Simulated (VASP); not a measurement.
# La3SnC (Pm-3m) in VASP: further runs, part 2 of 2

VASP 6.6.1. Earlier steps stand in the parts before.

### 4 Single point, PBEsol

This run uses another cell than the first one, of 28.45 Å³/atom.

The input, INCAR:

```
ALGO     = Normal         # electronic algorithm
EDIFF    = 1E-7           # SCF threshold, eV
ENCUT    = 520            # plane-wave cutoff, eV
GGA      = PS             # functional
ISIF     = 2              # what is computed and relaxed
ISMEAR   = -1             # smearing method
LASPH    = True           # aspherical terms in the spheres
LCHARG   = False          # write CHGCAR
LREAL    = False          # projectors in reciprocal space
LWAVE    = False          # write WAVECAR
NBANDS   = 34             # bands
NELM     = 100            # most SCF steps
PREC     = Accurate       # precision mode
SIGMA    = 0.1            # smearing width, eV
```

The input, KPOINTS:

```
k-points
0
Gamma
  5 5 5
```

The input, POSCAR:

```
La3SnC
1.0
    5.2203000000      0.0000000000      0.0000000000
    0.0000000000      5.2203000000      0.0000000000
    0.0000000000      0.0000000000      5.2203000000
La Sn C
3 1 1
Direct
    0.5000000000      0.0000000000      0.0000000000
    0.0000000000      0.5000000000      0.0000000000
    0.0000000000      0.0000000000      0.5000000000
    0.5000000000      0.5000000000      0.5000000000
    0.0000000000      0.0000000000      0.0000000000
```

Potentials or basis: VASP PAW PBE potentials, release 64 (La, Sn_d, C).

Command:

```console
> cat potpaw_PBE.64/La/POTCAR potpaw_PBE.64/Sn_d/POTCAR potpaw_PBE.64/C/POTCAR > POTCAR
> mpirun -np 1 vasp_std > vasp.out
```

OUTCAR:

```text
EDIFF = 1E-7
   ENCUT = 520
   GGA = PS
   ISIF = 2
   ISMEAR = -1
   LASPH = True
   LREAL = False
   NELM = 100
   PREC = Accurate

 ion  position               nearest neighbor table
   1  0.500  0.000  0.000-   5 2.61   5 2.61   4 3.69   4 3.69   4 3.69   4 3.69
   2  0.000  0.500  0.000-   5 2.61   5 2.61   4 3.69   4 3.69   4 3.69   4 3.69
   3  0.000  0.000  0.500-   5 2.61   5 2.61   4 3.69   4 3.69   4 3.69   4 3.69
   4  0.500  0.500  0.500-   1 3.69   2 3.69   3 3.69   1 3.69   2 3.69   1 3.69   3 3.69   1 3.69
                             2 3.69   3 3.69   2 3.69   3 3.69
   5  0.000  0.000  0.000-   1 2.61   2 2.61   3 2.61   3 2.61   2 2.61   1 2.61

  LATTYP: Found a simple cubic cell.
 ALAT       =     5.2203000000

  Lattice vectors:

 A1 = (   5.2203000000,   0.0000000000,   0.0000000000)
 A2 = (   0.0000000000,   5.2203000000,   0.0000000000)
 A3 = (   0.0000000000,   0.0000000000,   5.2203000000)

Analysis of symmetry for initial positions (statically):
=====================================================================
 Subroutine PRICEL returns:
 Original cell was already a primitive cell.

 Routine SETGRP: Setting up the symmetry group for a
 simple cubic supercell.

 Subroutine GETGRP returns: Found 48 space group operations
 (whereof 48 operations were pure point group operations)
 out of a pool of 48 trial point group operations.

The static configuration has the point symmetry O_h .

Analysis of symmetry for dynamics (positions and initial velocities):
=====================================================================
 Subroutine PRICEL returns:
 Original cell was already a primitive cell.

 Routine SETGRP: Setting up the symmetry group for a
 simple cubic supercell.

 Subroutine GETGRP returns: Found 48 space group operations
 (whereof 48 operations were pure point group operations)
 out of a pool of 48 trial point group operations.

The dynamic configuration has the point symmetry O_h .

 Subroutine INISYM returns: Found 48 space group operations
 (whereof 48 operations are pure point group operations),
 and found     1 'primitive' translations

----------------------------------------------------------------------------------------

                                     Primitive cell

  volume of cell :     142.2612

  direct lattice vectors                    reciprocal lattice vectors
     5.220300000  0.000000000  0.000000000     0.191559872  0.000000000  0.000000000
     0.000000000  5.220300000  0.000000000     0.000000000  0.191559872  0.000000000
     0.000000000  0.000000000  5.220300000     0.000000000  0.000000000  0.191559872

  length of vectors
     5.220300000  5.220300000  5.220300000     0.191559872  0.191559872  0.191559872

  position of ions in fractional coordinates (direct lattice)
     0.500000000  0.000000000  0.000000000
     0.000000000  0.500000000  0.000000000
     0.000000000  0.000000000  0.500000000
     0.500000000  0.500000000  0.500000000
     0.000000000  0.000000000  0.000000000

  ion indices of the primitive-cell ions
   primitive index   ion index
                 1           1
[... 27 lines left out ...]
 ===========================================

 Found     10 irreducible k-points:

 Following reciprocal coordinates:
            Coordinates               Weight
  0.000000  0.000000  0.000000      1.000000
  0.200000  0.000000  0.000000      6.000000
  0.400000  0.000000  0.000000      6.000000
  0.200000  0.200000  0.000000     12.000000
  0.400000  0.200000  0.000000     24.000000
  0.400000  0.400000  0.000000     12.000000
  0.200000  0.200000  0.200000      8.000000
  0.400000  0.200000  0.200000     24.000000
  0.400000  0.400000  0.200000     24.000000
  0.400000  0.400000  0.400000      8.000000
   k-points           NKPTS =     10   k-points in BZ     NKDIM =     10   number of bands    NBANDS=     34
   number of dos      NEDOS =    301   number of ions     NIONS =      5
   total plane-waves  NPLWV =  64000
   dimension x,y,z NGX =    40 NGY =   40 NGZ =   40
   dimension x,y,z NGXF=    80 NGYF=   80 NGZF=   80
   ions per type =               3   1   1
   NGX,Y,Z   is equivalent  to a cutoff of  12.74, 12.74, 12.74 a.u.
   NGXF,Y,Z  is equivalent  to a cutoff of  25.48, 25.48, 25.48 a.u.
 SYSTEM =  unknown system
   PREC   = accura    normal or accurate (medium, high low for compatibility)
   ISTART =      0    job   : 0-new  1-cont  2-samecut
   ICHARG =      2    charge: 1-file 2-atom 10-const
   ISPIN  =      1    spin polarized calculation?
   LNONCOLLINEAR =      F non collinear calculations
   LSORBIT =      F    spin-orbit coupling
   LASPH  =      T    aspherical Exc in radial PAW
   ENCUT  =  520.0 eV  38.22 Ry    6.18 a.u.   9.71  9.71  9.71*2*pi/ulx,y,z
   NELM   =    100;   NELMIN=  2; NELMDL= -5     # of ELM steps
   EDIFF  = 0.1E-06   stopping-criterion for ELM
   LREAL  =      F    real-space projection
   EDIFFG = 0.1E-05   stopping-criterion for IOM
   NSW    =      0    number of steps for IOM
   IBRION =     -1    ionic relax: 0-MD 1-quasi-New 2-CG
   NFREE  =      0    steps in history (QN), initial steepest desc. (CG)
   ISIF   =      2    stress and relaxation
   ISYM   =      2    0-nonsym 1-usesym 2-fastsym
   POTIM  = 0.5000    time-step for ionic-motion
   TEBEG  =    0.0;   TEEND  =   0.0 temperature during run
   PSTRESS=    0.0 pullay stress
   NELECT =      51.0000    total number of electrons
   NUPDOWN=      -1.0000    fix difference up-down
   EMIN   =  10.00;   EMAX   =-10.00  energy-range for DOS
   EFERMI =   0.00;   METHOD = LEGACY
   ISMEAR =    -1;   SIGMA  =   0.10  broadening in eV -4-tet -1-fermi 0-gaus
   EFERMI_NEDOS =   21; number of points for ismear=-14 and -15
   IALGO  =     38    algorithm
   IMIX   =      4    mixing-type and parameters
     AMIX     =   0.40;   BMIX     =  1.00
     AMIX_MAG =   1.60;   BMIX_MAG =  1.00
  volume/ion in A,a.u.               =      28.45       192.01
  Fermi-wavevector in a.u.,A,eV,Ry     =   1.162972  2.197699 18.401947  1.352505
  Thomas-Fermi vector in A             =   2.299528
   LORBIT       =      0    0 simple, 1 ext, 2 COOP (PROOUT), +10 PAW based schemes
   GGA     = PS    functional components
   LHFCALC =     F    Hartree Fock is set to
   AEXX    =    0.0000 exact exchange contribution
   IVDW    =     0    specifies the selected vdW correction
   LEPSILON=     F    determine dielectric tensor
   LRPA    =     F    only Hartree local field effects (RPA)
 non-spin polarized calculation
  energy-cutoff  :      520.00
  volume of cell :      142.26
 maximum number of plane-waves:      3887
 NGX is ok and might be reduce to    40
   NGX = 19   NGY = 19   NGZ = 19

 number of electron      50.9999990 magnetization

 Free energy of the ion-electron system (eV)
  ---------------------------------------------------
  ext. energy  EPLUGINS =         0.00000000
  ---------------------------------------------------
  free energy    TOTEN  =       -32.39055011 eV

  energy without entropy =      -32.30617408  energy(sigma->0) =      -32.34836210

 E-fermi :   7.7629     XC(G=0): -10.0068

 val. band max:        7.6851488321   @ k =   0.2000   0.2000   0.2000
 cond. band min:       7.7649884911   @ k =   0.0000   0.0000   0.0000
 fundamental gap:      0.0798396590
 Fermi energy:         7.7628984749

 k-point     1 :       0.0000    0.0000    0.0000
  band No.  band energies     occupation
      1     -24.8555      2.00000
      2     -24.6078      2.00000
      3     -24.6078      2.00000
      4     -12.8271      2.00000
      5     -12.8271      2.00000
      6     -12.8271      2.00000
[... 359 lines left out ...]
     33       9.8124      0.00000
     34       9.8458      0.00000

------------------------ aborting loop because EDIFF is reached ----------------------------------------

  FORCE on cell =-STRESS in cart. coord.  units (eV):
  Direction    XX          YY          ZZ          XY          YZ          ZX
  --------------------------------------------------------------------------------------
  -------------------------------------------------------------------------------------
  Total       -2.3715188     -2.3715188     -2.3715188      0.0000000      0.0000000      0.0000000
  in kB      -26.7085784    -26.7085784    -26.7085784      0.0000000      0.0000000      0.0000000
  external PRESSURE =     -26.7085784 kB  Pullay stress =       0.0000000 kB

 VOLUME and BASIS-vectors are now :
 -----------------------------------------------------------------------------
  energy-cutoff  :      520.00
  volume of cell :      142.26
      direct lattice vectors                 reciprocal lattice vectors
     5.220300000  0.000000000  0.000000000     0.191559872  0.000000000  0.000000000
     0.000000000  5.220300000  0.000000000     0.000000000  0.191559872  0.000000000
     0.000000000  0.000000000  5.220300000     0.000000000  0.000000000  0.191559872

 POSITION                                       TOTAL-FORCE (eV/Angst)
 -----------------------------------------------------------------------------------
      2.61015      0.00000      0.00000         0.000000      0.000000      0.000000
      0.00000      2.61015      0.00000         0.000000      0.000000      0.000000
      0.00000      0.00000      2.61015         0.000000      0.000000      0.000000
      2.61015      2.61015      2.61015         0.000000      0.000000      0.000000
      0.00000      0.00000      0.00000         0.000000      0.000000      0.000000
 -----------------------------------------------------------------------------------
    total drift:                               -0.000000      0.000000     -0.000000

  FREE ENERGIE OF THE ION-ELECTRON SYSTEM (eV)
  ---------------------------------------------------
  free  energy   TOTEN  =       -32.3905501110 eV

  energy  without entropy=      -32.3061740796  energy(sigma->0) =      -32.34836210
```

It took 3.1 min on 1 thread of Intel Xeon 8259CL, shared host; peak memory 0.27 GiB.

Results:

```
Free energy            : -32.3906 eV
Pressure               : -2.7 GPa
Band gap on the k mesh : zero (an odd number of electrons rules out a gap without spin polarisation)
```

Levels at points of the mesh, in eV from the Fermi level:
| k point | band 22 | band 23 | band 24 | band 25 | band 26 | band 27 | band 28 | band 29 |
| --- | --- | --- | --- | --- | --- | --- | --- | --- |
| (0.00, 0.00, 0.00) | -0.73 | -0.73 | -0.73 | -0.11 | -0.11 | -0.11 | 0.00 | 0.00 |

Caveat: the PAW data sets were made with another functional, which shifts forces and pressure a little; spin-orbit coupling is left out, which moves the levels of the heavy elements.

### 5 Single point, PBEsol

This run uses another cell than the first one, of 29.16 Å³/atom.

The input, INCAR:

```
SYSTEM = La3SnC
PREC = Accurate ; ENCUT = 520
EDIFF = 1E-7 ; ISMEAR = -1
SIGMA = 0.1 ; LREAL = .FALSE.
LASPH = .TRUE. ; NELM = 60
ALGO = Normal ; ISIF = 2
LWAVE = .FALSE. ; LCHARG = .TRUE.
GGA = PS ; LELF = .TRUE.
LVHAR = .TRUE. ; NBANDS = 34
```

The input, KPOINTS:

```
regular mesh
0
G
  5 5 5
  0 0 0
```

Edit POSCAR of step 4 so:

```diff
@@ -2,5 +2,5 @@
 1.0
-    5.2203000000      0.0000000000      0.0000000000
-    0.0000000000      5.2203000000      0.0000000000
-    0.0000000000      0.0000000000      5.2203000000
+    5.2634449318      0.0000000000      0.0000000000
+    0.0000000000      5.2634449318      0.0000000000
+    0.0000000000      0.0000000000      5.2634449318
 La Sn C
```

Command:

```console
> cat potpaw_PBE.64/La/POTCAR potpaw_PBE.64/Sn_d/POTCAR potpaw_PBE.64/C/POTCAR > POTCAR
> mpirun -np 1 vasp_std > vasp.out
```

It took 3.4 min on 1 thread of Intel Xeon 8259CL, shared host; peak memory 0.28 GiB.

The run converged. Its results:

```
Free energy            : -32.3169 eV
Pressure               : -4.0 GPa
Band gap on the k mesh : zero (an odd number of electrons rules out a gap without spin polarisation)
```

Levels at points of the mesh, in eV from the Fermi level:
| k point | band 21 | band 22 | band 23 | band 24 | band 25 | band 26 | band 27 | band 28 | band 29 | band 30 |
| --- | --- | --- | --- | --- | --- | --- | --- | --- | --- | --- |
| (0.00, 0.00, 0.00) | -0.93 | -0.69 | -0.69 | -0.69 | -0.16 | -0.16 | -0.16 | 0.00 | 0.00 | 0.00 |

Caveat: the cell stands under tension; the PAW data sets were made with another functional, which shifts forces and pressure a little; spin-orbit coupling is left out, which moves the levels of the heavy elements.

### 6 Single point, PBEsol

This run uses another cell than the first one, of 29.87 Å³/atom.

The input, INCAR:

```
  PREC = Accurate
  ENCUT = 520
  EDIFF = 1E-6
  ISMEAR = -1
  SIGMA = 0.1
  LREAL = False
  LASPH = True
  NELM = 80
  ALGO = Normal
  ISIF = 2
  LWAVE = False
  LCHARG = True
  GGA = PS
  LELF = True
  LVHAR = True
  NBANDS = 34
```

The input, KPOINTS:

```
regular mesh
0
Gamma
  5 5 5
```

Edit POSCAR of step 5 so:

```diff
@@ -2,5 +2,5 @@
 1.0
-    5.2634449318      0.0000000000      0.0000000000
-    0.0000000000      5.2634449318      0.0000000000
-    0.0000000000      0.0000000000      5.2634449318
+    5.3058939015      0.0000000000      0.0000000000
+    0.0000000000      5.3058939015      0.0000000000
+    0.0000000000      0.0000000000      5.3058939015
 La Sn C
```

Potentials or basis: VASP PAW PBE potentials, release 64 (La, Sn_d, C).

Command:

```console
> cat potpaw_PBE.64/La/POTCAR potpaw_PBE.64/Sn_d/POTCAR potpaw_PBE.64/C/POTCAR > POTCAR
> mpirun -np 1 vasp_std > vasp.out
```

Wall time 3 min (1 thread of Intel Xeon 8259CL, shared host); peak memory 0.27 GiB.

The run converged. Its results:

```yaml
Free_energy: -32.2156 eV
Pressure: -5.2 GPa
Band_gap_on_the_k_mesh: zero (an odd number of electrons rules out a gap without spin polarisation)
```

Levels at points of the mesh, in eV from the Fermi level:
```
           k point  band 23  band 24  band 25  band 26  band 27  band 28
(0.00, 0.00, 0.00)    -0.66    -0.66    -0.21    -0.21    -0.21    -0.01
```

Caveat: the cell stands under tension; the PAW data sets were made with another functional, which shifts forces and pressure a little; spin-orbit coupling is left out, which moves the levels of the heavy elements.

### 7 Summary

```tsv
cell	gap on the mesh (eV)	pressure (GPa)
a = 5.132 Å, 5 atoms	none	0.5
a = 5.176 Å, 5 atoms	none	-1.2
a = 5.220 Å, 5 atoms	none	-2.7
a = 5.263 Å, 5 atoms	none	-4.0
a = 5.306 Å, 5 atoms	none	-5.2
```

Alike in all rows: task single point; level PBEsol; potentials or basis VASP PAW PBE potentials, release 64 (La, Sn_d, C); no spin polarisation; k mesh 5 × 5 × 5; cutoff (eV) 520; smearing fermi-dirac 0.1 eV.

Caveats: the PAW data sets were made with another functional, which shifts forces and pressure a little; spin-orbit coupling is left out, which moves the levels of the heavy elements; the cell stands under tension (at least some runs).

Total energies depend on the potentials used, so only differences within one code and one set of settings carry meaning.
